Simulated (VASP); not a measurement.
# PbO2 (Plattnerite): accuracy against cost in the speed settings and PAW data sets, part 3 of 4

Aim: find what the speed settings and PAW data sets change for PbO2 (Plattnerite), and what they cost. The series runs use PBE. The start is a cell from a database of measured crystal structures.

VASP 6.6.1, plane waves and PAW; the level of theory is named at each step.

Still holding for the runs below: Spin-orbit coupling is off here; with elements this heavy it splits and shifts levels by tenths of an eV or more.

So far. Step 11 (Speed settings: ALGO = Fast): Against the first of the series the energy stays within 0.01 meV an atom; the pressure moves by -0.02 GPa, after 16 cycles in 20 s. Step 12 (Speed settings: ISYM = 0): Against the first of the series the energy stays within 0.01 meV an atom; the pressure moves by -0.01 GPa, after 14 cycles in 45 s.

### 13. Speed settings: PREC = Normal

Level of this step: PBE; plane waves and PAW (Pb_d, O) (VASP).

Input file INCAR:

```
SYSTEM = PbO2
PREC = Normal
ENCUT = 520
EDIFF = 1E-06
NELM = 100
ISMEAR = -1
SIGMA = 0.05
LREAL = .FALSE.
ALGO = Normal
GGA = PE
NBANDS = 32
LORBIT = 11
LWAVE = .FALSE.
LCHARG = .FALSE.
KPAR = 8
ISIF = 2
```

Input file POSCAR:

```
PbO2
1.0
    4.9577000000      0.0000000000      0.0000000000
    0.0000000000      4.9577000000      0.0000000000
    0.0000000000      0.0000000000      3.3879000000
Pb O
2 4
Direct
    0.0000000000      0.0000000000      0.0000000000
    0.5000000000      0.5000000000      0.5000000000
    0.3072000000      0.3072000000      0.0000000000
    0.1928000000      0.8072000000      0.5000000000
    0.6928000000      0.6928000000      0.0000000000
    0.8072000000      0.1928000000      0.5000000000
```

Input file KPOINTS:

```
Automatic mesh
0
Gamma
5 5 7
0 0 0
```

PAW data sets: Pb_d and O (PBE family, release 64).

Command:

```console
mpirun -np 8 vasp_std
```

The program printed:

```text
[... set-up lines as in an earlier step ...]
 entering main loop
       N       E                     dE             d eps       ncg     rms          rms(c)
DAV:   1     0.680635346807E+03    0.68064E+03   -0.26410E+04  1536   0.199E+03
DAV:   2     0.513220688996E+02   -0.62931E+03   -0.60569E+03  1704   0.537E+02
DAV:   3    -0.342692756075E+02   -0.85591E+02   -0.83894E+02  2024   0.218E+02
DAV:   4    -0.374125076179E+02   -0.31432E+01   -0.31357E+01  1840   0.466E+01
[...]
DAV:  12    -0.317038468683E+02    0.89077E-05   -0.46179E-05  2384   0.603E-02    0.145E-02
DAV:  13    -0.317038426290E+02    0.42393E-05   -0.20540E-05  2136   0.598E-02    0.494E-03
DAV:  14    -0.317038434042E+02   -0.77522E-06   -0.26625E-06  1592   0.181E-02
   1 F= -.31703843E+02 E0= -.31702868E+02  d E =-.195085E-02
```

Run time: 10 s. Hardware: 8 MPI ranks of AMD EPYC 7R43, shared host; peak memory 1.2 GiB.

From OUTCAR (step 13):

```text
  Total        4.4169093      4.4169093      5.5357807     -0.0000000      0.0000000      0.0000000
  in kB       84.9841610     84.9841610    106.5119642     -0.0000000      0.0000000      0.0000000
  external PRESSURE =      92.1600954 kB  Pullay stress =       0.0000000 kB

 POSITION                                       TOTAL-FORCE (eV/Angst)
 -----------------------------------------------------------------------------------
      0.00000      0.00000      0.00000         0.000000     -0.000000      0.000000
      2.47885      2.47885      1.69395         0.000000     -0.000000      0.000000
      1.52301      1.52301      0.00000        -0.048061     -0.048061     -0.000000
      0.95584      4.00186      1.69395         0.048061     -0.048061      0.000000
      3.43469      3.43469      0.00000         0.048061      0.048061      0.000000
      4.00186      0.95584      1.69395        -0.048061      0.048061      0.000000
 -----------------------------------------------------------------------------------
    total drift:                                0.000000      0.000000      0.000000

  FREE ENERGIE OF THE ION-ELECTRON SYSTEM (eV)
  ---------------------------------------------------
  free  energy   TOTEN  =       -31.7038434042 eV

  energy  without entropy=      -31.7018925529  energy(sigma->0) =      -31.70286798

[... 2 parts as in an earlier step ...]

[... 1 further part left out ...]
[key lines of the parts left out:]
E-fermi :   4.5119
```

Against the first of the series the energy moves by -0.04 meV an atom while the pressure stays within 0.01 GPa, after 14 cycles in 10 s.

### 14. Speed settings: LPLANE off

INCAR, as its differences from that of step 13:

```diff
@@ -1,3 +1,3 @@
 SYSTEM = PbO2
-PREC = Normal
+PREC = Accurate
 ENCUT = 520
@@ -16 +16,2 @@
 ISIF = 2
+LPLANE = .FALSE.
```

POSCAR is that of step 13.

KPOINTS is that of step 13.

Command:

```console
mpirun -np 8 vasp_std
```

The program printed:

```text
[... set-up lines as in an earlier step ...]
 entering main loop
       N       E                     dE             d eps       ncg     rms          rms(c)
[... 14 cycles as in an earlier step ...]
   1 F= -.31703580E+02 E0= -.31702605E+02  d E =-.195083E-02
```

Elapsed: 23 s, on 8 MPI ranks; peak memory 1.5 GiB.

Parts of OUTCAR (step 14):

```text
[... 6 parts as in an earlier step ...]

[... 1 further part left out ...]
[key lines of the parts left out:]
E-fermi :   4.5119
```

Against the first of the series the energy stays within 0.01 meV an atom and the pressure within 0.01 GPa, after 14 cycles in 23 s.

### 15. The speed settings series as a table

This step: convergence of PBE results with the speed; plane waves and PAW (VASP 6.6.1).

No new run; the numbers come from the runs before.

Differences are taken from the run with PREC = Normal. Results of the series, by row:

```tsv
setting	status	energy less the reference (meV/atom)	pressure (GPa)	largest force difference (meV/Å)	gap (eV)	SCF cycles	wall time (s)
KPAR = 1, NCORE = 1	converged	0.0439	9.211	0.51	0.135	14	15.2
KPAR = 1, NCORE = 2	converged	0.0439	9.211	0.51	0.135	14	11.8
KPAR = 1, NCORE = 8	converged	0.0439	9.211	0.51	0.135	14	13.2
KPAR = 2, NCORE = 1	converged	0.0439	9.211	0.51	0.135	14	14.6
KPAR = 2, NCORE = 4	converged	0.0439	9.211	0.51	0.135	14	12.2
KPAR = 8, NCORE = 1	converged	0.0439	9.211	0.51	0.135	14	15.8
LREAL = Auto	converged	0.04421	9.205	2.561	0.135	14	22
NSIM = 1	converged	0.0439	9.222	0.47	0.135	14	14.6
NSIM = 8	converged	0.04378	9.191	0.536	0.135	13	17.8
ALGO = Fast	converged	0.04385	9.195	0.516	0.135	16	19.6
ISYM = 0	converged	0.04393	9.202	0.559	0.135	14	45
PREC = Normal	converged	0	9.216	0	0.135	14	10
LPLANE = .FALSE.	converged	0.0439	9.211	0.51	0.135	14	23
```

### 16. PAW data sets: minimal 64: Pb O

This step: PBE; plane waves and PAW (Pb, O) (VASP 6.6.1).

Data sets differ in which electrons are valence and how hard the partial waves are.

INCAR, as its differences from that of step 14:

```diff
@@ -10,3 +10,3 @@
 GGA = PE
-NBANDS = 32
+NBANDS = 22
 LORBIT = 11
@@ -16,2 +16 @@
 ISIF = 2
-LPLANE = .FALSE.
```

POSCAR is that of step 14.

KPOINTS is that of step 14.

The projector-augmented-wave data sets are Pb and O (PBE family, release 64).

Command:

```console
mpirun -np 8 vasp_std
```

The program printed:

```text
[... set-up lines as in an earlier step ...]
 entering main loop
       N       E                     dE             d eps       ncg     rms          rms(c)
DAV:   1     0.203782981525E+03    0.20378E+03   -0.15338E+04  1056   0.131E+03
DAV:   2    -0.233536802819E+02   -0.22714E+03   -0.21719E+03  1358   0.280E+02
DAV:   3    -0.380190502416E+02   -0.14665E+02   -0.14505E+02  1278   0.783E+01
DAV:   4    -0.381925984578E+02   -0.17355E+00   -0.17333E+00  1266   0.933E+00
DAV:   5    -0.381954726009E+02   -0.28741E-02   -0.28726E-02  1272   0.119E+00    0.393E+01
DAV:   6    -0.321481083922E+02    0.60474E+01   -0.24203E+01  1158   0.318E+01    0.192E+01
DAV:   7    -0.319875520049E+02    0.16056E+00   -0.12883E+00  1194   0.763E+00    0.521E+00
DAV:   8    -0.319315056891E+02    0.56046E-01   -0.43243E-02  1322   0.168E+00    0.149E+00
DAV:   9    -0.319241672367E+02    0.73385E-02   -0.17422E-02  1310   0.902E-01    0.700E-01
DAV:  10    -0.319247383870E+02   -0.57115E-03   -0.10900E-03  1302   0.215E-01    0.132E-01
DAV:  11    -0.319247910579E+02   -0.52671E-04   -0.98076E-05  1394   0.699E-02    0.459E-02
DAV:  12    -0.319247836024E+02    0.74555E-05   -0.14128E-05  1332   0.245E-02    0.204E-02
DAV:  13    -0.319247842890E+02   -0.68655E-06   -0.44008E-07   852   0.501E-03
   1 F= -.31924784E+02 E0= -.31923840E+02  d E =-.188845E-02
```

Elapsed: 18 s, on 8 MPI ranks; peak memory 1.6 GiB; 1.8 min of CPU time.

OUTCAR, selected parts (step 16):

```text
   k-points           NKPTS =     24   k-points in BZ     NKDIM =     24   number of bands    NBANDS=     22

   NELECT =      32.0000    total number of electrons

 E-fermi :   2.9379

 k-point     1 :       0.0000    0.0000    0.0000
  band No.  band energies     occupation
    ...
     13       2.1577      2.00000
     14       2.1577      2.00000
     15       2.2328      2.00000
     16       2.2328      2.00000
     17       2.9431      0.94793
     18       7.2358      0.00000
     19       8.7741      0.00000
     20       8.7741      0.00000
     21      12.5620      0.00000
     22      12.8792      0.00000

  Total        5.4323095      5.4323095      6.6099689     -0.0000000      0.0000000      0.0000000
  in kB      104.5211113    104.5211113    127.1800310     -0.0000000      0.0000000      0.0000000
  external PRESSURE =     112.0740845 kB  Pullay stress =       0.0000000 kB

 POSITION                                       TOTAL-FORCE (eV/Angst)
 -----------------------------------------------------------------------------------
      0.00000      0.00000      0.00000         0.000000      0.000000     -0.000000
      2.47885      2.47885      1.69395         0.000000      0.000000     -0.000000
      1.52301      1.52301      0.00000        -0.054254     -0.054254     -0.000000
      0.95584      4.00186      1.69395         0.054254     -0.054254     -0.000000
      3.43469      3.43469      0.00000         0.054254      0.054254      0.000000
      4.00186      0.95584      1.69395        -0.054254      0.054254      0.000000
 -----------------------------------------------------------------------------------
    total drift:                                0.000000     -0.000000      0.000000

  FREE ENERGIE OF THE ION-ELECTRON SYSTEM (eV)
  ---------------------------------------------------
  free  energy   TOTEN  =       -31.9247842890 eV

  energy  without entropy=      -31.9228958399  energy(sigma->0) =      -31.92384006

[... 8 parts as in an earlier step ...]

[... 8 further parts left out ...]
```

The data set Pb keeps the semicore shell frozen, which is cheaper and a little less accurate.

This step gave:

| Quantity | Value |
| --- | --- |
| SCF cycles | 13 |
| electrons | 32 |
| bands | 22 |
| free energy (TOTEN) | -31.92 eV |
| energy at zero smearing | -31.92 eV |
| Fermi energy | 2.938 eV |
| pressure | 11.21 GPa |
| gap on the k-mesh | 0.1357 eV |
| least direct gap on the k-mesh | 0.3947 eV |

The series starts at -5.3206 eV an atom and 11.21 GPa, after 13 cycles in 18 s.

### 17. PAW data sets: recommended 64: Pb d O

This step: PBE; plane waves and PAW (Pb_d, O) (VASP 6.6.1).

INCAR, as its differences from that of step 16:

```diff
@@ -10,3 +10,3 @@
 GGA = PE
-NBANDS = 22
+NBANDS = 32
 LORBIT = 11
```

POSCAR is that of step 16.

KPOINTS is that of step 16.

PAW data sets: Pb_d and O (PBE family, release 64).

Command:

```console
mpirun -np 8 vasp_std
```

The program printed:

```text
[... set-up lines as in an earlier step ...]
 entering main loop
       N       E                     dE             d eps       ncg     rms          rms(c)
[... 14 cycles as in an earlier step ...]
   1 F= -.31703580E+02 E0= -.31702605E+02  d E =-.195083E-02
```

It took 22 s on 8 MPI ranks; peak memory 1.6 GiB.

From OUTCAR (step 17):

```text
[... 6 parts as in an earlier step ...]

[... 1 further part left out ...]
[key lines of the parts left out:]
E-fermi :   4.5119
```

With 52 valence electrons the pressure is 9.21 GPa, -2.00 GPa from the first of the series, after 14 cycles in 22 s.

### 18. PAW data sets: recommended 54: Pb d O

INCAR is that of step 17.

POSCAR is that of step 17.

KPOINTS is that of step 17.

PAW data sets: Pb_d and O (PBE family, release 54).

Command:

```console
mpirun -np 8 vasp_std
```

The program printed:

```text
[... set-up lines as in an earlier step ...]
 entering main loop
       N       E                     dE             d eps       ncg     rms          rms(c)
[... 14 cycles as in an earlier step ...]
   1 F= -.31703580E+02 E0= -.31702605E+02  d E =-.195083E-02
```

Run time: 17 s. Hardware: 8 MPI ranks; peak memory 1.7 GiB.

From OUTCAR (step 18):

```text
[... 6 parts as in an earlier step ...]

[... 1 further part left out ...]
[key lines of the parts left out:]
E-fermi :   4.5119
```

With 52 valence electrons the pressure is 9.21 GPa, -2.00 GPa from the first of the series, after 14 cycles in 17 s.

### 19. PAW data sets: GW 64: Pb d GW O GW

This step: PBE; plane waves and PAW (Pb_d_GW, O_GW) (VASP 6.6.1).

INCAR, as its differences from that of step 18:

```diff
@@ -2,3 +2,3 @@
 PREC = Accurate
-ENCUT = 520
+ENCUT = 540
 EDIFF = 1E-06
@@ -10,3 +10,3 @@
 GGA = PE
-NBANDS = 32
+NBANDS = 34
 LORBIT = 11
```

POSCAR is that of step 18.

KPOINTS is that of step 18.

Potentials, in the order of the species: Pb_d_GW and O_GW (PBE family, release 64).

Command:

```console
mpirun -np 8 vasp_std
```

The program printed:

```text
[... set-up lines as in an earlier step ...]
 entering main loop
       N       E                     dE             d eps       ncg     rms          rms(c)
DAV:   1     0.804337812683E+03    0.80434E+03   -0.30603E+04  2354   0.299E+03
DAV:   2     0.873629257067E+02   -0.71697E+03   -0.69436E+03  2258   0.879E+02
DAV:   3    -0.294745902180E+02   -0.11684E+03   -0.11185E+03  2440   0.371E+02
DAV:   4    -0.373429862229E+02   -0.78684E+01   -0.78005E+01  2684   0.106E+02
[...]
DAV:  11    -0.317253530850E+02    0.16598E-03   -0.77900E-04  3040   0.625E-01    0.231E-02
DAV:  12    -0.317253494114E+02    0.36736E-05   -0.88013E-05  2936   0.123E-01    0.280E-03
DAV:  13    -0.317253493995E+02    0.11983E-07   -0.25959E-06  1704   0.181E-02
   1 F= -.31725349E+02 E0= -.31724370E+02  d E =-.195800E-02
```

It took 24 s on 8 MPI ranks; peak memory 1.8 GiB.

OUTCAR, selected parts (step 19):

```text
  Total        4.3978218      4.3978218      5.5326171      0.0000000      0.0000000      0.0000000
  in kB       84.6169063     84.6169063    106.4510942      0.0000000      0.0000000      0.0000000
  external PRESSURE =      91.8949689 kB  Pullay stress =       0.0000000 kB

 POSITION                                       TOTAL-FORCE (eV/Angst)
 -----------------------------------------------------------------------------------
      0.00000      0.00000      0.00000         0.000000      0.000000     -0.000000
      2.47885      2.47885      1.69395         0.000000      0.000000     -0.000000
      1.52301      1.52301      0.00000        -0.048226     -0.048226     -0.000000
      0.95584      4.00186      1.69395         0.048226     -0.048226     -0.000000
      3.43469      3.43469      0.00000         0.048226      0.048226      0.000000
      4.00186      0.95584      1.69395        -0.048226      0.048226      0.000000
 -----------------------------------------------------------------------------------
    total drift:                                0.000000     -0.000000     -0.000000

  FREE ENERGIE OF THE ION-ELECTRON SYSTEM (eV)
  ---------------------------------------------------
  free  energy   TOTEN  =       -31.7253493995 eV

  energy  without entropy=      -31.7233913948  energy(sigma->0) =      -31.72437040

[... 3 further parts left out ...]
[key lines of the parts left out:]
E-fermi :   1.9473
```

With 56 valence electrons the pressure is 9.19 GPa, -2.02 GPa from the first of the series, after 13 cycles in 24 s.

### 20. PAW data sets: hard 64: Pb d O h

This step: PBE; plane waves and PAW (Pb_d, O_h) (VASP 6.6.1).

INCAR, as its differences from that of step 19:

```diff
@@ -2,3 +2,3 @@
 PREC = Accurate
-ENCUT = 540
+ENCUT = 1000
 EDIFF = 1E-06
@@ -10,3 +10,3 @@
 GGA = PE
-NBANDS = 34
+NBANDS = 32
 LORBIT = 11
```

POSCAR is that of step 19.

KPOINTS is that of step 19.

The projector-augmented-wave data sets are Pb_d and O_h (PBE family, release 64).

Command:

```console
mpirun -np 8 vasp_std
```

The program printed:

```text
[... set-up lines as in an earlier step ...]
 entering main loop
       N       E                     dE             d eps       ncg     rms          rms(c)
DAV:   1     0.905020354132E+03    0.90502E+03   -0.38047E+04  1536   0.315E+03
DAV:   2     0.154034088215E+03   -0.75099E+03   -0.72523E+03  1640   0.734E+02
DAV:   3    -0.231849456964E+02   -0.17722E+03   -0.17240E+03  2112   0.292E+02
DAV:   4    -0.371774583697E+02   -0.13993E+02   -0.13833E+02  2056   0.811E+01
[...]
DAV:  11    -0.317396345553E+02    0.66458E-04   -0.56259E-04  2456   0.305E-01    0.354E-02
DAV:  12    -0.317396247791E+02    0.97762E-05   -0.11146E-04  2344   0.764E-02    0.554E-03
DAV:  13    -0.317396243889E+02    0.39021E-06   -0.34679E-06  1712   0.195E-02
   1 F= -.31739624E+02 E0= -.31738647E+02  d E =-.195552E-02
```

It took 39 s on 8 MPI ranks; peak memory 2.9 GiB; 4 min of CPU time.

(Continued in part 4 of 4.)

[Lines on the potential files, build, host, timing and source positions are cut from VASP's logs without a mark.]

[Logs are printed without paths, hosts, clocks, repeated set-up lines and the standing remarks that a program may print on its own settings, such as how far it seeks lower states.]

[Hosts, paths, dates, database ids (printed as entryN), source tags and the programs' standing remarks are cut or masked in the printed files.]

[A measured line is paired with the nearest computed mode of its activity, which favours agreement.]

[In band tables of VASP the shares of atoms and orbitals are scaled to a sum of 1 inside the atoms' spheres.]
